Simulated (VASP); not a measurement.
# A VASP study of CoCuAs2 (PBE + U): structure first, properties next, part 6 of 11

What structure does CoCuAs2 take at this level, and what are its properties? The cell is invented: it takes the structure of a Materials Project entry for CoNiAs2 (space group 164 there), with some of its atoms replaced by other elements, volume scaled by an estimate. It may not be a known or stable phase.

VASP 6.6.1, plane waves and PAW; the level of theory is named at each step.

Still holding for the runs below: A U on the itinerant d states of such a compound is hard to justify; it moves the bands at the Fermi level and favours large moments.

So far, moment of the cell, from the last line of the log (μB): step 2 (rough relaxation of the start cell) -1.30; step 3 (full relaxation (PBE + U)) -1.00; step 4 (second relaxation) -0.998; step 5 (single point with fields (PBE + U)) -0.952.

### 7. Density of states (PBE + U)

Level of this step: PBE, DFT+U (Co d 4.5 eV, Cu d 5 eV), spin-polarised from a ferromagnetic start; plane waves and PAW (As, Cu, Co); invented cell (VASP).

Here the states are counted by energy and projected on the atoms. The mesh is finer than in the run before.

INCAR reads:

```
SYSTEM = CoCuAs2
PREC = Accurate
ENCUT = 400
EDIFF = 1E-06
NELM = 100
ISMEAR = -5
SIGMA = 0.05
LREAL = .FALSE.
ALGO = Normal
GGA = PE
NBANDS = 31
ISPIN = 2
MAGMOM = 0.086 0.086 0.004 -1.281
LDAU = .TRUE.
LDAUTYPE = 2
LDAUL = -1 2 2
LDAUU = 0 5 4.5
LDAUJ = 0 0 0
LDAUPRINT = 1
LASPH = .TRUE.
LMAXMIX = 4
LORBIT = 11
LWAVE = .FALSE.
LCHARG = .FALSE.
KPAR = 2
NEDOS = 2001
```

POSCAR reads:

```
CoCuAs2
1.0
    3.7784642109      0.0000000000      0.0000000000
   -1.8892321054      3.2722461159      0.0000000000
    0.0000000000      0.0000000000      5.0028693376
As Cu Co
2 1 1
Direct
    0.6666666700      0.3333333300      0.2864389183
    0.3333333300      0.6666666700      0.7135610817
    0.0000000000      0.0000000000      0.0000000000
    0.0000000000      0.0000000000      0.5000000000
```

KPOINTS reads:

```
Automatic mesh
0
Gamma
9 9 6
0 0 0
```

The projector-augmented-wave data sets are As, Cu and Co (PBE family, release 64).

Started as:

```sh
$ mpirun -np 2 vasp_std
```

The program printed:

```text
[... set-up lines as in an earlier step ...]
 entering main loop
       N       E                     dE             d eps       ncg     rms          rms(c)
DAV:   1     0.187376802551E+03    0.18738E+03   -0.10351E+04  7973   0.935E+02
DAV:   2     0.872248862912E+00   -0.18650E+03   -0.16932E+03  7975   0.230E+02
DAV:   3    -0.153361319175E+02   -0.16208E+02   -0.15373E+02  9205   0.765E+01
DAV:   4    -0.156863478456E+02   -0.35022E+00   -0.34932E+00  8848   0.108E+01
DAV:   5    -0.156959624679E+02   -0.96146E-02   -0.96146E-02 11361   0.188E+00    0.106E+01
DAV:   6    -0.165895892828E+02   -0.89363E+00   -0.88640E+00  9581   0.596E+01    0.117E+01
DAV:   7    -0.152290789264E+02    0.13605E+01   -0.67139E+00  9663   0.423E+01    0.596E+00
DAV:   8    -0.150427930931E+02    0.18629E+00   -0.13947E+00  9969   0.276E+01    0.233E+00
DAV:   9    -0.150843766459E+02   -0.41584E-01   -0.34023E-01 12934   0.994E+00    0.142E+00
DAV:  10    -0.151064082708E+02   -0.22032E-01   -0.44943E-02 11697   0.229E+00    0.101E+00
DAV:  11    -0.151285367486E+02   -0.22128E-01   -0.39056E-02 12286   0.221E+00    0.772E-01
DAV:  12    -0.151484130672E+02   -0.19876E-01   -0.10254E-01 12125   0.399E+00    0.502E-01
DAV:  13    -0.151506353852E+02   -0.22223E-02   -0.14507E-02 12078   0.952E-01    0.331E-01
DAV:  14    -0.151524927580E+02   -0.18574E-02   -0.87913E-03 11907   0.733E-01    0.159E-01
DAV:  15    -0.151538409168E+02   -0.13482E-02   -0.24883E-03 11066   0.356E-01    0.151E-01
DAV:  16    -0.151519634664E+02    0.18775E-02   -0.41855E-03  9960   0.462E-01    0.143E-01
DAV:  17    -0.151465020210E+02    0.54614E-02   -0.68257E-02 10221   0.167E+00    0.126E-01
DAV:  18    -0.151461947512E+02    0.30727E-03   -0.90221E-03 12627   0.587E-01    0.106E-01
DAV:  19    -0.151462013670E+02   -0.66158E-05   -0.48249E-04 10902   0.107E-01    0.101E-01
DAV:  20    -0.151461897089E+02    0.11658E-04   -0.56340E-03 11186   0.426E-01    0.827E-02
DAV:  21    -0.151465708546E+02   -0.38115E-03   -0.29342E-03 12956   0.563E-01    0.336E-02
DAV:  22    -0.151466740286E+02   -0.10317E-03   -0.44121E-04 13273   0.154E-01    0.196E-02
DAV:  23    -0.151468223088E+02   -0.14828E-03   -0.37770E-04 11692   0.998E-02    0.121E-02
DAV:  24    -0.151468062837E+02    0.16025E-04   -0.10432E-04 10845   0.847E-02    0.685E-03
DAV:  25    -0.151467263927E+02    0.79891E-04   -0.18303E-04 10657   0.748E-02    0.379E-03
DAV:  26    -0.151467130908E+02    0.13302E-04   -0.10890E-05  9463   0.163E-02    0.271E-03
DAV:  27    -0.151467141546E+02   -0.10637E-05   -0.49055E-07  4207   0.834E-03    0.123E-03
DAV:  28    -0.151467076365E+02    0.65180E-05   -0.25455E-07  3998   0.434E-03    0.314E-04
DAV:  29    -0.151467049934E+02    0.26431E-05   -0.57524E-08  3949   0.263E-03    0.178E-04
DAV:  30    -0.151467061874E+02   -0.11940E-05   -0.30305E-08  3928   0.153E-03    0.191E-04
DAV:  31    -0.151467057612E+02    0.42619E-06   -0.88949E-09  3907   0.685E-04
   1 F= -.15146706E+02 E0= -.15146706E+02  d E =0.000000E+00  mag=    -1.1122
 -----------------------------------------------------------------------------
|                                                                             |
|           W    W    AA    RRRRR   N    N  II  N    N   GGGG   !!!           |
|           W    W   A  A   R    R  NN   N  II  NN   N  G    G  !!!           |
|           W    W  A    A  R    R  N N  N  II  N N  N  G       !!!           |
|           W WW W  AAAAAA  RRRRR   N  N N  II  N  N N  G  GGG   !            |
|           WW  WW  A    A  R   R   N   NN  II  N   NN  G    G                |
|           W    W  A    A  R    R  N    N  II  N    N   GGGG   !!!           |
|                                                                             |
|     Tetrahedron method does not include variations of the Fermi             |
|     occupations, so forces and stress will be inaccurate. We suggest        |
|     using a different smearing scheme ISMEAR = 1 or 2 for metals in         |
|     relaxations.                                                            |
|                                                                             |
 -----------------------------------------------------------------------------
```

Wall time 2.4 min (2 MPI ranks of Intel Xeon 6975P-C (Granite Rapids), shared host); peak memory 0.55 GiB.

Parts of OUTCAR (step 7):

```text
   k-points           NKPTS =     62   k-points in BZ     NKDIM =     62   number of bands    NBANDS=     31

   NELECT =      30.0000    total number of electrons

atom =   3  type =  2  l = 2

 onsite density matrix

spin component  1

  0.9339  0.0000 -0.0000 -0.0099 -0.0000
  0.0000  0.9478 -0.0000  0.0000 -0.0099
 -0.0000 -0.0000  0.9100  0.0000  0.0000
 -0.0099  0.0000  0.0000  0.9478 -0.0000
 -0.0000 -0.0099  0.0000 -0.0000  0.9339

spin component  2

  0.9400  0.0000 -0.0000 -0.0094 -0.0000
  0.0000  0.9376 -0.0000  0.0000 -0.0094
 -0.0000 -0.0000  0.9422  0.0000  0.0000
 -0.0094  0.0000  0.0000  0.9376 -0.0000
 -0.0000 -0.0094  0.0000 -0.0000  0.9400

 occupancies and eigenvectors

  o =  0.9100  v =  0.0000 -0.0000  1.0000  0.0000 -0.0000  0.0000  0.0000  0.0000  0.0000  0.0000      0.0000  0.0000  0.0000  0.0000  0.0000  0.0000  0.0000  0.0000  0.0000  0.0000
  o =  0.9288  v = -0.8867  0.0001  0.0000 -0.4624  0.0002  0.0000  0.0000  0.0000  0.0000  0.0000      0.0000  0.0000  0.0000  0.0000  0.0000  0.0000  0.0000  0.0000  0.0000  0.0000
  o =  0.9288  v =  0.0002  0.4624  0.0000  0.0001  0.8867  0.0000  0.0000  0.0000  0.0000  0.0000      0.0000  0.0000  0.0000  0.0000  0.0000  0.0000  0.0000  0.0000  0.0000  0.0000
  o =  0.9293  v =  0.0000  0.0000  0.0000  0.0000  0.0000  0.6604 -0.0002  0.0000  0.7509 -0.0001      0.0000  0.0000  0.0000  0.0000  0.0000  0.0000  0.0000  0.0000  0.0000  0.0000
  o =  0.9293  v =  0.0000  0.0000  0.0000  0.0000  0.0000 -0.0001 -0.7509  0.0000 -0.0002 -0.6604      0.0000  0.0000  0.0000  0.0000  0.0000  0.0000  0.0000  0.0000  0.0000  0.0000
  o =  0.9422  v =  0.0000  0.0000  0.0000  0.0000  0.0000  0.0000  0.0000  1.0000 -0.0000 -0.0000      0.0000  0.0000  0.0000  0.0000  0.0000  0.0000  0.0000  0.0000  0.0000  0.0000
  o =  0.9483  v =  0.0000  0.0000  0.0000  0.0000  0.0000  0.7509  0.0001 -0.0000 -0.6604 -0.0002      0.0000  0.0000  0.0000  0.0000  0.0000  0.0000  0.0000  0.0000  0.0000  0.0000
  o =  0.9483  v =  0.0000  0.0000  0.0000  0.0000  0.0000  0.0002 -0.6604  0.0000 -0.0001  0.7509      0.0000  0.0000  0.0000  0.0000  0.0000  0.0000  0.0000  0.0000  0.0000  0.0000
  o =  0.9530  v =  0.4624  0.0002 -0.0000 -0.8867 -0.0001  0.0000  0.0000  0.0000  0.0000  0.0000      0.0000  0.0000  0.0000  0.0000  0.0000  0.0000  0.0000  0.0000  0.0000  0.0000
  o =  0.9530  v =  0.0001 -0.8867  0.0000 -0.0002  0.4624  0.0000  0.0000  0.0000  0.0000  0.0000      0.0000  0.0000  0.0000  0.0000  0.0000  0.0000  0.0000  0.0000  0.0000  0.0000

atom =   4  type =  3  l = 2

 onsite density matrix

spin component  1

  0.6833 -0.0000 -0.0000  0.2594  0.0000
 -0.0000  0.6041  0.0000  0.0000  0.2594
 -0.0000  0.0000  0.5149 -0.0000  0.0000
  0.2594  0.0000 -0.0000  0.6041  0.0000
  0.0000  0.2594  0.0000  0.0000  0.6833

spin component  2

  0.8790 -0.0000 -0.0000  0.0394  0.0000
 -0.0000  0.8910  0.0000  0.0000  0.0394
 -0.0000  0.0000  0.9163 -0.0000  0.0000
  0.0394  0.0000 -0.0000  0.8910  0.0000
  0.0000  0.0394  0.0000  0.0000  0.8790

 occupancies and eigenvectors

  o =  0.3813  v =  0.6516  0.0002  0.0000 -0.7586 -0.0001  0.0000  0.0000  0.0000  0.0000  0.0000      0.0000  0.0000  0.0000  0.0000  0.0000  0.0000  0.0000  0.0000  0.0000  0.0000
  o =  0.3813  v =  0.0001 -0.7586 -0.0000 -0.0002  0.6516  0.0000  0.0000  0.0000  0.0000  0.0000      0.0000  0.0000  0.0000  0.0000  0.0000  0.0000  0.0000  0.0000  0.0000  0.0000
  o =  0.5149  v =  0.0000  0.0000 -1.0000 -0.0000 -0.0000  0.0000  0.0000  0.0000  0.0000  0.0000      0.0000  0.0000  0.0000  0.0000  0.0000  0.0000  0.0000  0.0000  0.0000  0.0000
  o =  0.8452  v =  0.0000  0.0000  0.0000  0.0000  0.0000  0.7585  0.0001  0.0000 -0.6517 -0.0002      0.0000  0.0000  0.0000  0.0000  0.0000  0.0000  0.0000  0.0000  0.0000  0.0000
  o =  0.8452  v =  0.0000  0.0000  0.0000  0.0000  0.0000  0.0002 -0.6517 -0.0000 -0.0001  0.7585      0.0000  0.0000  0.0000  0.0000  0.0000  0.0000  0.0000  0.0000  0.0000  0.0000
  o =  0.9062  v = -0.7586  0.0001  0.0000 -0.6516  0.0002  0.0000  0.0000  0.0000  0.0000  0.0000      0.0000  0.0000  0.0000  0.0000  0.0000  0.0000  0.0000  0.0000  0.0000  0.0000
  o =  0.9062  v = -0.0002 -0.6516 -0.0000 -0.0001 -0.7586  0.0000  0.0000  0.0000  0.0000  0.0000      0.0000  0.0000  0.0000  0.0000  0.0000  0.0000  0.0000  0.0000  0.0000  0.0000
  o =  0.9163  v =  0.0000  0.0000  0.0000  0.0000  0.0000  0.0000 -0.0000  1.0000  0.0000 -0.0000      0.0000  0.0000  0.0000  0.0000  0.0000  0.0000  0.0000  0.0000  0.0000  0.0000
  o =  0.9249  v =  0.0000  0.0000  0.0000  0.0000  0.0000  0.6517 -0.0002 -0.0000  0.7585 -0.0001      0.0000  0.0000  0.0000  0.0000  0.0000  0.0000  0.0000  0.0000  0.0000  0.0000
  o =  0.9249  v =  0.0000  0.0000  0.0000  0.0000  0.0000  0.0001  0.7585  0.0000  0.0002  0.6517      0.0000  0.0000  0.0000  0.0000  0.0000  0.0000  0.0000  0.0000  0.0000  0.0000

 E-fermi :   6.8015

 spin component 1
 k-point     1 :       0.0000    0.0000    0.0000
  band No.  band energies     occupation
    ...
      8       2.7305      1.00000
      9       3.9594      1.00000
     10       3.9594      1.00000
     11       5.5773      1.00000
     12       5.5773      1.00000
     13       7.2379      0.20958
     14       7.2379      0.00000
     15       7.5712      0.00000
     16       8.9066      0.00000
     17      10.0813      0.00000
    ...

 k-point     2 :       0.1111   -0.0000    0.0000
  band No.  band energies     occupation
    ...
      9       3.7406      1.00000
     10       3.9772      1.00000
     11       5.4466      1.00000
     12       5.5216      1.00000
     13       6.2977      1.01675
     14       6.9641      0.10657
     15       7.5889      0.00000
     16       9.0662      0.00000
     17       9.6633      0.00000
     18      10.2688      0.00000
    ...

  Total        0.1180359      0.1180359      0.2673852      0.0000000      0.0000000      0.0000000
  in kB        3.0573433      3.0573435      6.9257622      0.0000000      0.0000000      0.0000000
  external PRESSURE =       4.3468163 kB  Pullay stress =       0.0000000 kB

 POSITION                                       TOTAL-FORCE (eV/Angst)
 -----------------------------------------------------------------------------------
      1.88923      1.09075      1.43302         0.000000      0.000000     -0.062020
     -0.00000      2.18150      3.56985        -0.000000     -0.000000      0.062020
      0.00000      0.00000      0.00000        -0.000000      0.000000      0.000000
      0.00000      0.00000      2.50143        -0.000000      0.000000      0.000000
 -----------------------------------------------------------------------------------
    total drift:                               -0.000000      0.000000      0.000000

  FREE ENERGIE OF THE ION-ELECTRON SYSTEM (eV)
  ---------------------------------------------------
  free  energy   TOTEN  =       -15.1467057612 eV

  energy  without entropy=      -15.1467057612  energy(sigma->0) =      -15.14670576

 magnetization (x)
# of ion       s       p       d       tot
------------------------------------------
    1       -0.009   0.082   0.001   0.074
    2       -0.009   0.082   0.001   0.074
    3        0.002   0.020  -0.024  -0.002
    4       -0.007  -0.016  -1.367  -1.390
--------------------------------------------------
tot         -0.023   0.168  -1.389  -1.244

[... 6 parts as in an earlier step ...]

[... 15 further parts left out ...]
```

The cell holds one magnetic atom, so no antiferromagnetic order fits into it. With tetrahedra the forces and stress of a metal are not exact derivatives of the energy.

This step gave:

```
SCF cycles                                        : 31
bands                                             : 31
irreducible k-points                              : 62
free energy (TOTEN)                               : -15.15 eV
Fermi energy                                      : 6.801 eV
pressure                                          : 0.4347 GPa
moment of the cell, from the last line of the log : -1.112 μB
DOS at the Fermi level                            : 1.941 states/eV/cell
```

Spin moment in the PAW sphere by atom:

```tsv
atom	spin moment in the PAW sphere (μB)
As1	0.07
As2	0.07
Cu3	0.00
Co4	-1.39
```

The density of states has structure finer than the step of the table below, so its rows give means over 0.5 eV, whole bins alone (the curve runs from -12.0 to 4.57 eV). Peaks (eV: height): total down -4.23: 6.97, -3.94: 7.22, -3.55: 6.08, -2.96: 6.47; total up -4.56: 4.62, -4.00: 6.28, -3.78: 6.15, -2.87: 3.55; Cu d up -4.56: 3.02, -4.00: 5.19, -3.78: 4.94, -3.39: 1.67; Cu d down -4.95: 1.42, -4.52: 2.31, -4.23: 4.42, -3.94: 4.72; Co d up -2.83: 1.44, -1.98: 1.99, -0.83: 1.00, 0.50: 0.849.

States under -12.0 eV and over 4.6 eV are left out. Density of states against energy, zero at the Fermi level; means over each step; 7 of 10 lines; values in states/eV/cell:

```tsv
energy (eV)	total down	total up	Cu d up	Cu d down	Co d up	Co d down	As p up
-11.5	0.597	0.652	0.00636	0.00526	0.00335	0.00550	0.00695
-11.0	0.573	0.458	0.00480	0.00637	0.00510	0.0109	0.00454
-10.5	1.40	1.43	0.0235	0.0234	0.0418	0.0753	0.00918
-10.0	0.368	0.399	0.00783	0.00711	0.00921	0.0164	0.00221
-9.5	0.0174	0.00578	3.9e-5	1.4e-4	5.5e-5	3.3e-4	2.8e-5
-9.0	0	0	0	0	0	0	0
-8.5	0	0	0	0	0	0	0
-8.0	0	0	0	0	0	0	0
-7.5	0	0	0	0	0	0	0
-7.0	0	0	0	0	0	0	0
-6.5	0.207	0.0622	0.00597	0.0238	0.00373	0.0222	0.0132
-6.0	1.03	0.945	0.0999	0.0981	0.0585	0.142	0.201
-5.5	1.58	1.17	0.216	0.253	0.0770	0.347	0.243
-5.0	2.69	1.49	0.570	0.905	0.102	0.837	0.240
-4.5	3.27	2.45	1.53	1.53	0.128	0.884	0.236
-4.0	4.95	4.93	3.85	3.01	0.209	1.05	0.195
-3.5	4.14	2.16	1.37	1.99	0.173	1.42	0.175
-3.0	3.40	2.41	0.683	0.816	0.737	2.14	0.317
-2.5	1.26	1.44	0.181	0.157	0.569	0.656	0.226
-2.0	1.41	2.60	0.207	0.192	1.44	0.526	0.324
-1.5	1.28	1.89	0.182	0.194	1.05	0.382	0.241
-1.0	0.888	1.32	0.129	0.107	0.647	0.202	0.203
-0.5	0.816	1.24	0.103	0.0836	0.562	0.154	0.221
0.0	0.621	1.37	0.101	0.0487	0.637	0.105	0.252
0.5	0.590	1.40	0.117	0.0375	0.653	0.102	0.257
1.0	0.940	0.594	0.0451	0.0552	0.198	0.156	0.149
1.5	0.905	0.280	0.0147	0.0482	0.0866	0.146	0.0737
2.0	0.956	0.673	0.0155	0.0518	0.323	0.151	0.0981
2.5	0.982	1.33	0.0284	0.0572	0.650	0.130	0.207
3.0	0.230	1.09	0.0293	0.0150	0.460	0.0294	0.242
3.5	0.00996	0.979	0.0301	2.5e-4	0.386	9.3e-4	0.268
4.0	0.0820	0.0910	0.00322	0.00208	0.0285	0.00651	0.0238
```

Force by atom:

```tsv
atom	x (eV/Å)	y (eV/Å)	z (eV/Å)	size
As1	0.0000	0.0000	-0.0620	0.0620
As2	0.0000	0.0000	0.0620	0.0620
Cu3	0.0000	0.0000	0.0000	0.0000
Co4	0.0000	0.0000	0.0000	0.0000
```

At these settings, which differ from those of the relaxation, the cell is under a pressure of 0.4 GPa. Of the states within 0.3 eV of the Fermi level, the largest shares in the PAW spheres are Co d 37 %, As p 21 % and Cu d 8 %. The rest lies in smaller channels or between the spheres.

(Part 6 of 11 ends here.)

[Lines on the potential files, build, host, timing and source positions are cut from VASP's logs without a mark.]

[Logs are printed without paths, hosts, clocks, repeated set-up lines and the standing remarks that a program may print on its own settings, such as how far it seeks lower states.]

[Hosts, paths, dates, database ids (printed as entryN), source tags and the programs' standing remarks are cut or masked in the printed files.]

[A measured line is paired with the nearest computed mode of its activity, which favours agreement.]

[In band tables of VASP the shares of atoms and orbitals are scaled to a sum of 1 inside the atoms' spheres.]
